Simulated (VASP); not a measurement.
# ScAu2 (I4/mmm) in VASP: further runs

Runs on ScAu2. Level: PBEsol. Tasks: single point.

Program: VASP 6.6.1. These are calculated values, not measurements. Logs are shortened: lines on timing, memory, paths and dates and some standing lists are left out, and cuts for length are marked.

## (1) The cell of the first run

The structure is tetragonal, space group I4/mmm (No. 139). Conventional cell: a = 3.392 Å, b = 3.392 Å, c = 8.664 Å, α = 90.00°, β = 90.00°, γ = 90.00°. Within 3.6 Å of Sc (site symmetry 4/mmm) lie 10 Au at 2.77 to 2.96 Å and 4 Sc at 3.39 Å. Within 3.6 Å of Au (site symmetry 4mm) lie 9 Au at 2.75 to 3.39 Å and 5 Sc at 2.77 to 2.96 Å.

## (2) Single point, PBEsol (strained)

The input, INCAR:

```
PREC = Accurate ; ENCUT = 520
EDIFF = 1E-6 ; ISMEAR = 0
SIGMA = 0.1 ; LREAL = False
LASPH = True ; NELM = 100
ALGO = Normal ; ISIF = 2
LWAVE = False ; LCHARG = True
GGA = PS ; LELF = True
LVHAR = True ; NBANDS = 24
```

The input, KPOINTS:

```
Automatic mesh
0
Gamma
  16 16 16
```

The input, POSCAR:

```
ScAu2
1.0
   -1.6961594153      1.6961594153      4.3321127443
    1.6961594153     -1.6961594153      4.3321127443
    1.6961594153      1.6961594153     -4.3321127443
Sc Au
1 2
Direct
    0.0000000000      0.0000000000      0.0000000000
    0.6589223270      0.6589223270      0.0000000000
    0.3410776730      0.3410776730      0.0000000000
```

Potentials or basis: VASP PAW PBE potentials, release 64 (Sc_sv, Au).

The run is started by

```console
> cat potpaw_PBE.64/Sc_sv/POTCAR potpaw_PBE.64/Au/POTCAR > POTCAR
> mpirun -np 1 vasp_std > vasp.out
```

OUTCAR:

```text
PREC = Accurate
   ENCUT = 520
   EDIFF = 1E-6
   ISMEAR = 0
   LREAL = False
   LASPH = True
   NELM = 100
   ISIF = 2
   GGA = PS

 ion  position               nearest neighbor table
   1  0.000  0.000  0.000-   2 2.77   2 2.77   2 2.77   3 2.77   2 2.77   3 2.77   3 2.77   3 2.77
                             2 2.96   3 2.96
   2  0.659  0.659  0.000-   3 2.75   1 2.77   1 2.77   1 2.77   1 2.77   3 2.87   3 2.87   3 2.87
                             3 2.87   1 2.96
   3  0.341  0.341  0.000-   2 2.75   1 2.77   1 2.77   1 2.77   1 2.77   2 2.87   2 2.87   2 2.87
                             2 2.87   1 2.96

  LATTYP: Found a body centered tetragonal cell.
 ALAT       =     3.3923188306
 C/A-ratio  =     2.5540716900

  Lattice vectors:

 A1 = (  -1.6961594153,   1.6961594153,   4.3321127443)
 A2 = (   1.6961594153,  -1.6961594153,   4.3321127443)
 A3 = (   1.6961594153,   1.6961594153,  -4.3321127443)

Analysis of symmetry for initial positions (statically):
=====================================================================
 Subroutine PRICEL returns:
 Original cell was already a primitive cell.

 Routine SETGRP: Setting up the symmetry group for a
 body centered tetragonal supercell.

 Subroutine GETGRP returns: Found 16 space group operations
 (whereof 16 operations were pure point group operations)
 out of a pool of 16 trial point group operations.

The static configuration has the point symmetry D_4h.

Analysis of symmetry for dynamics (positions and initial velocities):
=====================================================================
 Subroutine PRICEL returns:
 Original cell was already a primitive cell.

 Routine SETGRP: Setting up the symmetry group for a
 body centered tetragonal supercell.

 Subroutine GETGRP returns: Found 16 space group operations
 (whereof 16 operations were pure point group operations)
 out of a pool of 16 trial point group operations.

The dynamic configuration has the point symmetry D_4h.

 Subroutine INISYM returns: Found 16 space group operations
 (whereof 16 operations are pure point group operations),
 and found     1 'primitive' translations

----------------------------------------------------------------------------------------

                                     Primitive cell

  volume of cell :      49.8532

  direct lattice vectors                    reciprocal lattice vectors
    -1.696159415  1.696159415  4.332112744     0.000000000  0.294783613  0.115417125
     1.696159415 -1.696159415  4.332112744     0.294783613  0.000000000  0.115417125
     1.696159415  1.696159415 -4.332112744     0.294783613  0.294783613  0.000000000

  length of vectors
     4.951879881  4.951879881  4.951879881     0.316573042  0.316573042  0.416886983

  position of ions in fractional coordinates (direct lattice)
     0.000000000  0.000000000  0.000000000
     0.658922327  0.658922327  0.000000000
     0.341077673  0.341077673  0.000000000

  ion indices of the primitive-cell ions
   primitive index   ion index
                 1           1
                 2           2
                 3           3

----------------------------------------------------------------------------------------

 KPOINTS: Automatic mesh

Automatic generation of k-mesh.
 Grid dimensions read from file:
 generate k-points for:   16   16   16

 Generating k-lattice:

  Cartesian coordinates                     Fractional coordinates (reciprocal lattice)
     0.000000000  0.018423976  0.007213570     0.062500000 -0.000000000  0.000000000
     0.018423976  0.000000000  0.007213570    -0.000000000  0.062500000  0.000000000
     0.018423976  0.018423976  0.000000000     0.000000000  0.000000000  0.062500000

  Length of vectors
     0.019785815  0.019785815  0.026055436

  Shift w.r.t. Gamma in fractional coordinates (k-lattice)
     0.000000000  0.000000000  0.000000000

 Subroutine IBZKPT returns following result:
 ===========================================

 Found    349 irreducible k-points:

 Following reciprocal coordinates:
            Coordinates               Weight
  0.000000  0.000000  0.000000      1.000000
  0.062500  0.000000  0.000000      8.000000
  0.125000  0.000000  0.000000      8.000000
  0.187500  0.000000 -0.000000      8.000000
  0.250000  0.000000  0.000000      8.000000
  0.312500  0.000000  0.000000      8.000000
[... 16 lines left out ...]
 -0.125000  0.062500  0.000000     16.000000
 -0.062500  0.062500  0.000000      4.000000
 [... further k-points ...]
   k-points           NKPTS =    349   k-points in BZ     NKDIM =    349   number of bands    NBANDS=     24
   number of dos      NEDOS =    301   number of ions     NIONS =      3
   total plane-waves  NPLWV =  64000
   dimension x,y,z NGX =    40 NGY =   40 NGZ =   40
   dimension x,y,z NGXF=    80 NGYF=   80 NGZF=   80
   ions per type =               1   2
   NGX,Y,Z   is equivalent  to a cutoff of  13.43, 13.43, 13.43 a.u.
   NGXF,Y,Z  is equivalent  to a cutoff of  26.86, 26.86, 26.86 a.u.
 SYSTEM =  unknown system
   PREC   = accura    normal or accurate (medium, high low for compatibility)
   ISTART =      0    job   : 0-new  1-cont  2-samecut
   ICHARG =      2    charge: 1-file 2-atom 10-const
   ISPIN  =      1    spin polarized calculation?
   LNONCOLLINEAR =      F non collinear calculations
   LSORBIT =      F    spin-orbit coupling
   LASPH  =      T    aspherical Exc in radial PAW
   ENCUT  =  520.0 eV  38.22 Ry    6.18 a.u.   9.21  9.21  9.21*2*pi/ulx,y,z
   NELM   =    100;   NELMIN=  2; NELMDL= -5     # of ELM steps
   EDIFF  = 0.1E-05   stopping-criterion for ELM
   LREAL  =      F    real-space projection
   EDIFFG = 0.1E-04   stopping-criterion for IOM
   NSW    =      0    number of steps for IOM
   IBRION =     -1    ionic relax: 0-MD 1-quasi-New 2-CG
   NFREE  =      0    steps in history (QN), initial steepest desc. (CG)
   ISIF   =      2    stress and relaxation
   ISYM   =      2    0-nonsym 1-usesym 2-fastsym
   POTIM  = 0.5000    time-step for ionic-motion
   TEBEG  =    0.0;   TEEND  =   0.0 temperature during run
   PSTRESS=    0.0 pullay stress
   NELECT =      33.0000    total number of electrons
   NUPDOWN=      -1.0000    fix difference up-down
   EMIN   =  10.00;   EMAX   =-10.00  energy-range for DOS
   EFERMI =   0.00;   METHOD = LEGACY
   ISMEAR =     0;   SIGMA  =   0.10  broadening in eV -4-tet -1-fermi 0-gaus
   EFERMI_NEDOS =   21; number of points for ismear=-14 and -15
   IALGO  =     38    algorithm
   IMIX   =      4    mixing-type and parameters
     AMIX     =   0.40;   BMIX     =  1.00
     AMIX_MAG =   1.60;   BMIX_MAG =  1.00
  volume/ion in A,a.u.               =      16.62       112.14
  Fermi-wavevector in a.u.,A,eV,Ry     =   1.426752  2.696170 27.696304  2.035621
  Thomas-Fermi vector in A             =   2.546995
   LORBIT       =      0    0 simple, 1 ext, 2 COOP (PROOUT), +10 PAW based schemes
   GGA     = PS    functional components
   LHFCALC =     F    Hartree Fock is set to
   AEXX    =    0.0000 exact exchange contribution
   IVDW    =     0    specifies the selected vdW correction
   LEPSILON=     F    determine dielectric tensor
   LRPA    =     F    only Hartree local field effects (RPA)
 non-spin polarized calculation
 Gauss-broadening in eV      SIGMA  =   0.10
  energy-cutoff  :      520.00
  volume of cell :       49.85
 maximum number of plane-waves:      1359
 NGX is ok and might be reduce to    40
   NGX = 19   NGY = 19   NGZ = 19

 number of electron      33.0000000 magnetization

 Free energy of the ion-electron system (eV)
  ---------------------------------------------------
  ext. energy  EPLUGINS =         0.00000000
  ---------------------------------------------------
  free energy    TOTEN  =       -16.84537907 eV

  energy without entropy =      -16.84017583  energy(sigma->0) =      -16.84277745

 E-fermi :   8.9436     XC(G=0): -12.6077

 val. band max:        8.9384704782   @ k =  -0.0625  -0.4375   0.0625
 cond. band min:       8.9481158035   @ k =   0.5000   0.0625   0.0000
 fundamental gap:      0.0096453253
 Fermi energy:         8.9435761599

 k-point     1 :       0.0000    0.0000    0.0000
  band No.  band energies     occupation
      1     -40.2841      2.00000
      2     -19.0537      2.00000
      3     -18.9891      2.00000
      4     -18.9891      2.00000
      5      -0.4589      2.00000
      6       2.6079      2.00000
[... 16 lines left out ...]
     23      19.4237      0.00000
     24      19.4237      0.00000

 k-point     2 :       0.0625    0.0000    0.0000
  band No.  band energies     occupation
      1     -40.2836      2.00000
      2     -19.0529      2.00000
      3     -18.9959      2.00000
      4     -18.9886      2.00000
      5      -0.3836      2.00000
      6       2.6156      2.00000
[... 16 lines left out ...]
     23      18.2119      0.00000
     24      19.1475      0.00000

 k-point     3 :       0.1250    0.0000    0.0000
  band No.  band energies     occupation
      1     -40.2819      2.00000
      2     -19.0506      2.00000
      3     -19.0153      2.00000
      4     -18.9874      2.00000
      5      -0.1621      2.00000
      6       2.6203      2.00000
[... 16 lines left out ...]
     23      16.7297      0.00000
     24      18.4713      0.00000

 k-point     4 :       0.1875    0.0000   -0.0000
  band No.  band energies     occupation
      1     -40.2795      2.00000
      2     -19.0478      2.00000
      3     -19.0434      2.00000
      4     -18.9855      2.00000
      5       0.1904      2.00000
      6       2.5902      2.00000
[... 16 lines left out ...]
     23      15.4535      0.00000
     24      17.7188      0.00000

 k-point     5 :       0.2500    0.0000    0.0000
  band No.  band energies     occupation
      1     -40.2766      2.00000
      2     -19.0781      2.00000
      3     -19.0427      2.00000
      4     -18.9833      2.00000
      5       0.6436      2.00000
      6       2.4930      2.00000
[... 16 lines left out ...]
     23      15.7105      0.00000
     24      17.3481      0.00000

 k-point     6 :       0.3125    0.0000    0.0000
  band No.  band energies     occupation
      1     -40.2738      2.00000
      2     -19.1115      2.00000
      3     -19.0385      2.00000
      4     -18.9811      2.00000
      5       1.1417      2.00000
      6       2.3051      2.00000
[... 16 lines left out ...]
     23      15.9478      0.00000
     24      17.6391      0.00000
[... 379 lines left out ...]
 k-point    21 :      -0.2500    0.0625    0.0000
  band No.  band energies     occupation
      1     -40.2762      2.00000
      2     -19.0774      2.00000
      3     -19.0416      2.00000
      4     -18.9899      2.00000
      5       0.6336      2.00000
      6       2.5682      2.00000
[... 16 lines left out ...]
     23      15.4212      0.00000
     24      17.0833      0.00000

 k-point    22 :      -0.1875    0.0625    0.0000
  band No.  band energies     occupation
      1     -40.2790      2.00000
      2     -19.0463      2.00000
      3     -19.0432      2.00000
      4     -18.9922      2.00000
      5       0.1995      2.00000
      6       2.6563      2.00000
[... 16 lines left out ...]
     23      15.5403      0.00000
     24      17.4507      0.00000

 k-point    23 :      -0.1250    0.0625    0.0000
  band No.  band energies     occupation
      1     -40.2814      2.00000
      2     -19.0494      2.00000
      3     -19.0149      2.00000
      4     -18.9941      2.00000
      5      -0.1308      2.00000
      6       2.6731      2.00000
[... 16 lines left out ...]
     23      16.7938      0.00000
     24      18.2441      0.00000

 k-point    24 :      -0.0625    0.0625    0.0000
  band No.  band energies     occupation
      1     -40.2830      2.00000
      2     -19.0519      2.00000
      3     -18.9960      2.00000
      4     -18.9949      2.00000
      5      -0.3297      2.00000
      6       2.6448      2.00000
[... 16 lines left out ...]
     23      17.9283      0.00000
     24      19.0969      0.00000

 [... further k-points ...]
[... 5 lines left out ...]
  --------------------------------------------------------------------------------------
  -------------------------------------------------------------------------------------
  Total        3.9159213      3.9159213      3.2188171      0.0000000      0.0000000     -0.0000000
  in kB      125.8494917    125.8494917    103.4460246      0.0000000      0.0000000     -0.0000000
  external PRESSURE =     118.3816693 kB  Pullay stress =       0.0000000 kB

 VOLUME and BASIS-vectors are now :
 -----------------------------------------------------------------------------
  energy-cutoff  :      520.00
  volume of cell :       49.85
      direct lattice vectors                 reciprocal lattice vectors
    -1.696159415  1.696159415  4.332112744     0.000000000  0.294783613  0.115417125
     1.696159415 -1.696159415  4.332112744     0.294783613  0.000000000  0.115417125
     1.696159415  1.696159415 -4.332112744     0.294783613  0.294783613  0.000000000

 POSITION                                       TOTAL-FORCE (eV/Angst)
 -----------------------------------------------------------------------------------
      0.00000      0.00000      0.00000         0.000000      0.000000      0.000000
      0.00000      0.00000      5.70905         0.000000      0.000000      0.683065
      0.00000      0.00000      2.95517        -0.000000     -0.000000     -0.683065
 -----------------------------------------------------------------------------------
    total drift:                                0.000000      0.000000     -0.000000

  FREE ENERGIE OF THE ION-ELECTRON SYSTEM (eV)
  ---------------------------------------------------
  free  energy   TOTEN  =       -16.8453790697 eV

  energy  without entropy=      -16.8401758319  energy(sigma->0) =      -16.84277745
```

Wall time 5.3 min (1 thread of Intel Xeon 6975P-C (Granite Rapids), shared host); peak memory 0.54 GiB.

What came out:

| Property | Result |
| --- | --- |
| Free energy | -16.8454 eV |
| Pressure | 11.8 GPa |
| Largest force | 0.683 eV/Å |
| Band gap on the k mesh | zero (an odd number of electrons rules out a gap without spin polarisation) |

Forces on the atoms (eV/Å):
```
Sc   0.000  0.000  0.000
Au   0.000  0.000  0.683
Au   0.000  0.000 -0.683
```

Caveat: the cell differs from its parent crystal (strained); the cell stands under pressure; the PAW data sets were made with another functional, which shifts forces and pressure a little; spin-orbit coupling is left out, which moves the levels of the heavy elements.

## (3) Single point, PBEsol

This run uses another cell than the first one, of 17.71 Å³/atom.

The input, INCAR:

```
ALGO     = Normal         # electronic algorithm
EDIFF    = 1E-6           # SCF threshold, eV
ENCUT    = 520            # plane-wave cutoff, eV
GGA      = PS             # functional
ISIF     = 2              # what is computed and relaxed
ISMEAR   = 0              # smearing method
LASPH    = T              # aspherical terms in the spheres
LCHARG   = F              # write CHGCAR
LREAL    = F              # projectors in reciprocal space
LWAVE    = F              # write WAVECAR
NBANDS   = 24             # bands
NELM     = 100            # most SCF steps
PREC     = Accurate       # precision mode
SIGMA    = 0.1            # smearing width, eV
```

The input, KPOINTS:

```
k-points
0
Gamma
  16 16 16
```

The input, POSCAR:

```
ScAu2
1.0
   -1.7509961369      1.7509961369      4.3330569905
    1.7509961369     -1.7509961369      4.3330569905
    1.7509961369      1.7509961369     -4.3330569905
Sc Au
1 2
Direct
    0.0000000000      0.0000000000      0.0000000000
    0.6636967761      0.6636967761      0.0000000000
    0.3363032239      0.3363032239      0.0000000000
```

Potentials or basis: VASP PAW PBE potentials, release 64 (Sc_sv, Au).

The run is started by

```console
> cat potpaw_PBE.64/Sc_sv/POTCAR potpaw_PBE.64/Au/POTCAR > POTCAR
> mpirun -np 1 vasp_std > vasp.out
```

It took 3.8 min on 1 thread of Intel Xeon 6975P-C (Granite Rapids), shared host; peak memory 0.56 GiB.

Results (log left out):

```
Free energy            : -17.0049 eV
Pressure               : 0.9 GPa
Largest force          : 0.005 eV/Å
Band gap on the k mesh : zero (an odd number of electrons rules out a gap without spin polarisation)
```

Forces on the atoms (eV/Å):
```
Sc   0.000  0.000  0.000
Au   0.000  0.000  0.005
Au   0.000  0.000 -0.005
```

Levels at points of the mesh, in eV from the Fermi level:
| k point | band 14 | band 15 | band 16 | band 17 | band 18 | band 19 |
| --- | --- | --- | --- | --- | --- | --- |
| (0.00, 0.00, 0.00) | -4.38 | -3.21 | -0.83 | 1.23 | 1.36 | 1.36 |
| (0.50, 0.00, 0.00) | -3.08 | -3.03 | -2.37 | 0.29 | 0.81 | 1.95 |
| (0.50, 0.50, 0.00) | -3.41 | -2.51 | -1.13 | -0.97 | 1.69 | 1.82 |
| (0.50, 0.50, 0.50) | -3.65 | -3.60 | -2.67 | 1.10 | 2.53 | 2.53 |

Caveat: the PAW data sets were made with another functional, which shifts forces and pressure a little; spin-orbit coupling is left out, which moves the levels of the heavy elements.
